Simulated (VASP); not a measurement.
# AlIn3 (P4/mmm) in VASP: single point with PBEsol

Aim: the single point of AlIn3 with PBEsol.

All numbers are computed with VASP 6.6.1; they aren't measurements. Logs are shortened: lines on timing, memory, paths and dates and some standing lists are left out, and cuts for length are marked.

**1. The cell of the first run**

The structure is tetragonal, space group P4/mmm (No. 123). The conventional cell has a = 3.000 Å, b = 3.000 Å, c = 10.803 Å, α = 90.00°, β = 90.00°, γ = 90.00°. Within 3.9 Å of Al (site symmetry 4/mmm) lie 4 Al at 3.00 Å and 8 In at 3.50 Å. In (site symmetry 4mm) has 8 In at 3.00 to 3.37 Å and 4 Al at 3.50 Å within 3.9 Å. In (site symmetry 4/mmm) has 12 In at 3.00 to 3.37 Å within 3.9 Å.

**2. Single point, PBEsol (Tl replaced by Al, lengths x 0.975, strained)**

Input file INCAR:

```
PREC = Accurate ; ENCUT = 520
EDIFF = 1E-6 ; ISMEAR = 0
SIGMA = 0.1 ; LREAL = False
LASPH = True ; NELM = 100
ALGO = Normal ; ISIF = 2
LWAVE = False ; LCHARG = False
GGA = PS ; NBANDS = 29
```

Input file KPOINTS:

```
Automatic mesh
0
Gamma
  14 14 4
```

Input file POSCAR:

```
AlIn3
1.0
    2.9998876469      0.0000000000      0.0000000000
    0.0000000000      2.9998876469      0.0000000000
    0.0000000000      0.0000000000     10.8031233235
Al In
1 3
Direct
    0.0000000000      0.0000000000      0.0000000000
    0.5000000000      0.5000000000      0.7422910505
    0.0000000000      0.0000000000      0.5000000000
    0.5000000000      0.5000000000      0.2577089495
```

Potentials or basis: VASP PAW PBE potentials, release 64 (Al, In_d).

Command:

```bash
$ cat potpaw_PBE.64/Al/POTCAR potpaw_PBE.64/In_d/POTCAR > POTCAR
$ mpirun -np 1 vasp_std > vasp.out
```

OUTCAR:

```text
PREC = Accurate
   ENCUT = 520
   EDIFF = 1E-6
   ISMEAR = 0
   LREAL = False
   LASPH = True
   NELM = 100
   ISIF = 2
   GGA = PS

 ion  position               nearest neighbor table
   1  0.000  0.000  0.000-   2 3.50   4 3.50   2 3.50   4 3.50   2 3.50   4 3.50   2 3.50   4 3.50

   2  0.500  0.500  0.742-   3 3.37   3 3.37   3 3.37   3 3.37   1 3.50   1 3.50   1 3.50   1 3.50

   3  0.000  0.000  0.500-   2 3.37   4 3.37   2 3.37   4 3.37   2 3.37   4 3.37   2 3.37   4 3.37

   4  0.500  0.500  0.258-   3 3.37   3 3.37   3 3.37   3 3.37   1 3.50   1 3.50   1 3.50   1 3.50

  LATTYP: Found a simple tetragonal cell.
 ALAT       =     2.9998876469
 C/A-ratio  =     3.6011759756

  Lattice vectors:

 A1 = (   2.9998876469,   0.0000000000,   0.0000000000)
 A2 = (   0.0000000000,   2.9998876469,   0.0000000000)
 A3 = (   0.0000000000,   0.0000000000,  10.8031233235)

Analysis of symmetry for initial positions (statically):
=====================================================================
 Subroutine PRICEL returns:
 Original cell was already a primitive cell.

 Routine SETGRP: Setting up the symmetry group for a
 simple tetragonal supercell.

 Subroutine GETGRP returns: Found 16 space group operations
 (whereof 16 operations were pure point group operations)
 out of a pool of 16 trial point group operations.

The static configuration has the point symmetry D_4h.

Analysis of symmetry for dynamics (positions and initial velocities):
=====================================================================
 Subroutine PRICEL returns:
 Original cell was already a primitive cell.

 Routine SETGRP: Setting up the symmetry group for a
 simple tetragonal supercell.

 Subroutine GETGRP returns: Found 16 space group operations
 (whereof 16 operations were pure point group operations)
 out of a pool of 16 trial point group operations.

The dynamic configuration has the point symmetry D_4h.

 Subroutine INISYM returns: Found 16 space group operations
 (whereof 16 operations are pure point group operations),
 and found     1 'primitive' translations

----------------------------------------------------------------------------------------

[... 80 lines left out ...]
   total plane-waves  NPLWV =  46080
   dimension x,y,z NGX =    24 NGY =   24 NGZ =   80
   dimension x,y,z NGXF=    48 NGYF=   48 NGZF=  160
   ions per type =               1   3
   NGX,Y,Z   is equivalent  to a cutoff of  13.30, 13.30, 12.31 a.u.
   NGXF,Y,Z  is equivalent  to a cutoff of  26.60, 26.60, 24.62 a.u.
 SYSTEM =  unknown system
   PREC   = accura    normal or accurate (medium, high low for compatibility)
   ISTART =      0    job   : 0-new  1-cont  2-samecut
   ICHARG =      2    charge: 1-file 2-atom 10-const
   ISPIN  =      1    spin polarized calculation?
   LNONCOLLINEAR =      F non collinear calculations
   LSORBIT =      F    spin-orbit coupling
   LASPH  =      T    aspherical Exc in radial PAW
   ENCUT  =  520.0 eV  38.22 Ry    6.18 a.u.   5.58  5.58 20.09*2*pi/ulx,y,z
   NELM   =    100;   NELMIN=  2; NELMDL= -5     # of ELM steps
   EDIFF  = 0.1E-05   stopping-criterion for ELM
   LREAL  =      F    real-space projection
[... 7 lines left out ...]
   TEBEG  =    0.0;   TEEND  =   0.0 temperature during run
   PSTRESS=    0.0 pullay stress
   NELECT =      42.0000    total number of electrons
   NUPDOWN=      -1.0000    fix difference up-down
   EMIN   =  10.00;   EMAX   =-10.00  energy-range for DOS
   EFERMI =   0.00;   METHOD = LEGACY
   ISMEAR =     0;   SIGMA  =   0.10  broadening in eV -4-tet -1-fermi 0-gaus
   EFERMI_NEDOS =   21; number of points for ismear=-14 and -15
   IALGO  =     38    algorithm
   IMIX   =      4    mixing-type and parameters
     AMIX     =   0.40;   BMIX     =  1.00
     AMIX_MAG =   1.60;   BMIX_MAG =  1.00
  volume/ion in A,a.u.               =      24.31       164.02
  Fermi-wavevector in a.u.,A,eV,Ry     =   1.237575  2.338677 20.838569  1.531592
  Thomas-Fermi vector in A             =   2.372136
   LORBIT       =      0    0 simple, 1 ext, 2 COOP (PROOUT), +10 PAW based schemes
   GGA     = PS    functional components
   LHFCALC =     F    Hartree Fock is set to
   AEXX    =    0.0000 exact exchange contribution
   IVDW    =     0    specifies the selected vdW correction
   LEPSILON=     F    determine dielectric tensor
   LRPA    =     F    only Hartree local field effects (RPA)
 non-spin polarized calculation
 Gauss-broadening in eV      SIGMA  =   0.10
  energy-cutoff  :      520.00
  volume of cell :       97.22
 maximum number of plane-waves:      2642
 NGX is ok and might be reduce to    24
   NGX = 11   NGY = 11   NGZ = 41

 number of electron      42.0000024 magnetization

 Free energy of the ion-electron system (eV)
  ---------------------------------------------------
  ext. energy  EPLUGINS =         0.00000000
  ---------------------------------------------------
  free energy    TOTEN  =       -12.38810752 eV

  energy without entropy =      -12.37592910  energy(sigma->0) =      -12.38201831

 E-fermi :   7.2133     XC(G=0): -10.2896

 val. band max:        7.2028392413   @ k =   0.4286   0.2143   0.5000
 cond. band min:       7.2183489167   @ k =   0.5000   0.3571   0.5000
 fundamental gap:      0.0155096754
 Fermi energy:         7.2132754281

 k-point     1 :       0.0000    0.0000    0.0000
  band No.  band energies     occupation
      1      -7.8518      2.00000
      2      -7.7685      2.00000
      3      -7.7359      2.00000
      4      -7.5878      2.00000
      5      -7.4739      2.00000
      6      -7.4315      2.00000
[... 757 lines left out ...]
     28      11.8847      0.00000
     29      12.9215      0.00000

 [... further k-points ...]
[... 5 lines left out ...]
  --------------------------------------------------------------------------------------
  -------------------------------------------------------------------------------------
  Total        0.2623522      0.2623522     -1.1997425      0.0000000      0.0000000     -0.0000000
  in kB        4.3235052      4.3235052    -19.7714858      0.0000000      0.0000000     -0.0000000
  external PRESSURE =      -3.7081585 kB  Pullay stress =       0.0000000 kB

 VOLUME and BASIS-vectors are now :
 -----------------------------------------------------------------------------
  energy-cutoff  :      520.00
  volume of cell :       97.22
      direct lattice vectors                 reciprocal lattice vectors
     2.999887647  0.000000000  0.000000000     0.333345817  0.000000000  0.000000000
     0.000000000  2.999887647  0.000000000     0.000000000  0.333345817  0.000000000
     0.000000000  0.000000000 10.803123323     0.000000000  0.000000000  0.092565823

 POSITION                                       TOTAL-FORCE (eV/Angst)
 -----------------------------------------------------------------------------------
      0.00000      0.00000      0.00000         0.000000      0.000000      0.000000
      1.49994      1.49994      8.01906         0.000000     -0.000000      0.513688
      0.00000      0.00000      5.40156         0.000000      0.000000      0.000000
      1.49994      1.49994      2.78406        -0.000000      0.000000     -0.513688
 -----------------------------------------------------------------------------------
    total drift:                                0.000000      0.000000     -0.000000

  FREE ENERGIE OF THE ION-ELECTRON SYSTEM (eV)
  ---------------------------------------------------
  free  energy   TOTEN  =       -12.3881075152 eV

  energy  without entropy=      -12.3759291009  energy(sigma->0) =      -12.38201831
```

OSZICAR:

```text
N       E                     dE             d eps       ncg     rms          rms(c)
DAV:   1     0.373909993232E+03    0.37391E+03   -0.19680E+04  6264   0.185E+03
DAV:   2     0.214734586826E+02   -0.35244E+03   -0.34575E+03  6274   0.435E+02
DAV:   3    -0.112788574317E+02   -0.32752E+02   -0.32245E+02  7391   0.154E+02
DAV:   4    -0.125075263322E+02   -0.12287E+01   -0.12272E+01  7680   0.321E+01
DAV:   5    -0.125745027814E+02   -0.66976E-01   -0.66970E-01 10021   0.599E+00    0.510E+00
DAV:   6    -0.124247144008E+02    0.14979E+00   -0.28081E-01  8338   0.757E+00    0.241E+00
DAV:   7    -0.123911978130E+02    0.33517E-01   -0.93128E-02  8628   0.367E+00    0.504E-01
DAV:   8    -0.123883788719E+02    0.28189E-02   -0.75305E-03  7729   0.927E-01    0.202E-01
DAV:   9    -0.123881050516E+02    0.27382E-03   -0.11535E-03  8037   0.540E-01    0.805E-02
DAV:  10    -0.123881099614E+02   -0.49098E-05   -0.14765E-04  9641   0.155E-01    0.318E-02
DAV:  11    -0.123881074733E+02    0.24881E-05   -0.27717E-05  8207   0.655E-02    0.593E-03
DAV:  12    -0.123881075152E+02   -0.41826E-07   -0.25016E-06  5752   0.215E-02
   1 F= -.12388108E+02 E0= -.12382018E+02  d E =-.121784E-01
```

It took 1.7 min on 1 thread of Intel Xeon 6975P-C (Granite Rapids), shared host; peak memory 0.36 GiB.

What came out:

| Quantity | Value |
| --- | --- |
| Free energy | -12.3881 eV |
| Pressure | -0.4 GPa |
| Largest force | 0.514 eV/Å |
| Band gap on the k mesh | zero (bands 21 and 22 overlap by 5.13 eV) |

Forces in eV/Å, atoms in the order of the input:
```
Al   0.000  0.000  0.000
In   0.000  0.000  0.514
In   0.000  0.000  0.000
In   0.000  0.000 -0.514
```

Levels at points of the mesh, in eV from the Fermi level:
| k point | band 17 | band 18 | band 19 | band 20 | band 21 | band 22 | band 23 | band 24 | band 25 | band 26 |
| --- | --- | --- | --- | --- | --- | --- | --- | --- | --- | --- |
| (0.00, 0.00, 0.00) | -8.54 | -7.93 | -4.56 | -3.56 | 2.64 | 2.74 | 6.69 | 6.69 | 7.63 | 7.98 |
| (0.50, 0.00, 0.00) | -5.24 | -4.17 | -3.79 | -3.53 | -3.34 | -0.31 | -0.24 | 0.98 | 1.24 | 5.50 |
| (0.50, 0.50, 0.00) | -1.40 | -0.31 | -0.25 | 0.06 | 0.06 | 0.15 | 0.18 | 0.18 | 0.23 | 2.12 |
| (0.00, 0.00, 0.50) | -9.04 | -6.53 | -6.49 | -1.12 | -0.76 | 6.54 | 6.93 | 7.02 | 7.02 | 7.11 |
| (0.50, 0.00, 0.50) | -5.10 | -4.63 | -4.49 | -2.16 | -2.11 | -1.95 | -1.81 | 3.23 | 3.32 | 3.41 |
| (0.50, 0.50, 0.50) | -1.20 | -0.75 | -0.75 | -0.21 | -0.16 | -0.08 | 0.17 | 1.54 | 1.54 | 1.74 |

Caveat: the cell differs from its parent crystal (Tl replaced by Al, lengths x 0.975, strained); the PAW data sets were made with another functional, which shifts forces and pressure a little; spin-orbit coupling is left out, which moves the levels of the heavy elements.
